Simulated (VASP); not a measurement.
# CuS (P3m1) in VASP: a series of runs, part 2 of 2

VASP 6.6.1.

### 3 Single point, PBEsol

Contents of INCAR:

```
PREC = Accurate
ENCUT = 520
EDIFF = 1E-7
ISMEAR = 0
SIGMA = 0.15
LREAL = F
LASPH = T
NELM = 100
ALGO = Normal
ISIF = 2
LWAVE = F
LCHARG = T
GGA = PS
LELF = T
LVHAR = T
NBANDS = 16
```

Contents of KPOINTS:

```
Automatic mesh
0
Gamma
  15 15 10
```

Contents of POSCAR:

```
CuS
1.0
    3.6230013332      0.0000000000      0.0000000000
   -1.8115006666      3.1376111925      0.0000000000
    0.0000000000      0.0000000000      5.3203560000
Cu S
1 1
Direct
    0.3333333333      0.6666666667      0.9842140000
    0.6666666667      0.3333333333      0.8916460000
```

Potentials or basis: VASP PAW PBE potentials, release 64 (Cu, S).

Run with:

```console
$ cat potpaw_PBE.64/Cu/POTCAR potpaw_PBE.64/S/POTCAR > POTCAR
$ mpirun -np 1 vasp_std > vasp.out
```

OUTCAR:

```text
PREC = Accurate
   ENCUT = 520
   EDIFF = 1E-7
   ISMEAR = 0
   LREAL = F
   LASPH = T
   NELM = 100
   ISIF = 2
   GGA = PS

 ion  position               nearest neighbor table
   1  0.333  0.667  0.984-   2 2.15   2 2.15   2 2.15
   2  0.667  0.333  0.892-   1 2.15   1 2.15   1 2.15

  LATTYP: Found a hexagonal cell.
 ALAT       =     3.6230013332
 C/A-ratio  =     1.4684940773

  Lattice vectors:

 A1 = (   3.6230013332,   0.0000000000,   0.0000000000)
 A2 = (  -1.8115006666,   3.1376111925,   0.0000000000)
 A3 = (   0.0000000000,   0.0000000000,   5.3203560000)

Analysis of symmetry for initial positions (statically):
=====================================================================
 Subroutine PRICEL returns:
 Original cell was already a primitive cell.

 Routine SETGRP: Setting up the symmetry group for a
 hexagonal supercell.

 Subroutine GETGRP returns: Found  6 space group operations
 (whereof  6 operations were pure point group operations)
 out of a pool of 24 trial point group operations.

The static configuration has the point symmetry C_3v.

[... 159 lines left out ...]

 E-fermi :  -0.2267     XC(G=0):  -7.2275

 val. band max:       -0.2392818738   @ k =   0.3333   0.2667   0.0000
 cond. band min:      -0.2231191362   @ k =   0.3333   0.3333   0.1000
 fundamental gap:      0.0161627376
 Fermi energy:        -0.2266863314

 k-point     1 :       0.0000    0.0000    0.0000
  band No.  band energies     occupation
      1     -13.0581      2.00000
      2      -4.5364      2.00000
      3      -4.5364      2.00000
      4      -3.2421      2.00000
      5      -2.5025      2.00000
      6      -2.5025      2.00000
[... 433 lines left out ...]
      3      -4.0460      2.00000
      4      -3.2176      2.00000
      5      -2.9135      2.00000
      6      -2.4100      2.00000
[... 8 lines left out ...]
     15      11.6532      0.00000
     16      11.9011      0.00000

 [... further k-points ...]

------------------------ aborting loop because EDIFF is reached ----------------------------------------

  FORCE on cell =-STRESS in cart. coord.  units (eV):
  Direction    XX          YY          ZZ          XY          YZ          ZX
  --------------------------------------------------------------------------------------
  -------------------------------------------------------------------------------------
  Total       -0.1950240     -0.1950240     -0.1645192      0.0000000      0.0000000      0.0000000
  in kB       -5.1664277     -5.1664277     -4.3583183      0.0000000      0.0000000      0.0000000
  external PRESSURE =      -4.8970579 kB  Pullay stress =       0.0000000 kB

 VOLUME and BASIS-vectors are now :
 -----------------------------------------------------------------------------
  energy-cutoff  :      520.00
  volume of cell :       60.48
      direct lattice vectors                 reciprocal lattice vectors
     3.623001333  0.000000000  0.000000000     0.276014251  0.159356902  0.000000000
    -1.811500667  3.137611193  0.000000000     0.000000000  0.318713804  0.000000000
     0.000000000  0.000000000  5.320356000     0.000000000  0.000000000  0.187957347

 POSITION                                       TOTAL-FORCE (eV/Angst)
 -----------------------------------------------------------------------------------
     -0.00000      2.09174      5.23637        -0.000000      0.000000     -0.151240
      1.81150      1.04587      4.74387         0.000000     -0.000000      0.151240
 -----------------------------------------------------------------------------------
    total drift:                                0.000001      0.000000      0.001755

  FREE ENERGIE OF THE ION-ELECTRON SYSTEM (eV)
  ---------------------------------------------------
  free  energy   TOTEN  =        -8.3748193556 eV

  energy  without entropy=       -8.3473609412  energy(sigma->0) =       -8.36109015
```

stdout:

```text
POSCAR found type information on POSCAR CuS
 POSCAR found :  2 types and       2 ions
 scaLAPACK will be used
 -----------------------------------------------------------------------------
|                                                                             |
|                                                                             |
|     You enforced a specific xc type in the INCAR file but a different       |
|     I HOPE YOU KNOW WHAT YOU ARE DOING!                                     |
|                                                                             |
 -----------------------------------------------------------------------------

 LDA part: xc-table for (Slater+PW92), standard interpolation
 POSCAR, INCAR and KPOINTS ok, starting setup
 FFT: planning ... GRIDC
 FFT: planning ... GRID_SOFT
 FFT: planning ... GRID
 WAVECAR not read
 entering main loop
```

Run time: 1.7 min. Hardware: 1 thread of Intel Xeon Platinum 8559C (Emerald Rapids), shared host; peak memory 0.34 GiB.

Results:

```
Free energy            : -8.3748 eV
Pressure               : -0.5 GPa
Largest force          : 0.151 eV/Å
Band gap on the k mesh : zero (an odd number of electrons rules out a gap without spin polarisation)
```

Forces on the atoms (eV/Å):
```
Cu   0.000  0.000 -0.151
S    0.000  0.000  0.151
```

Caveat: the PAW data sets were made with another functional, which shifts forces and pressure a little.
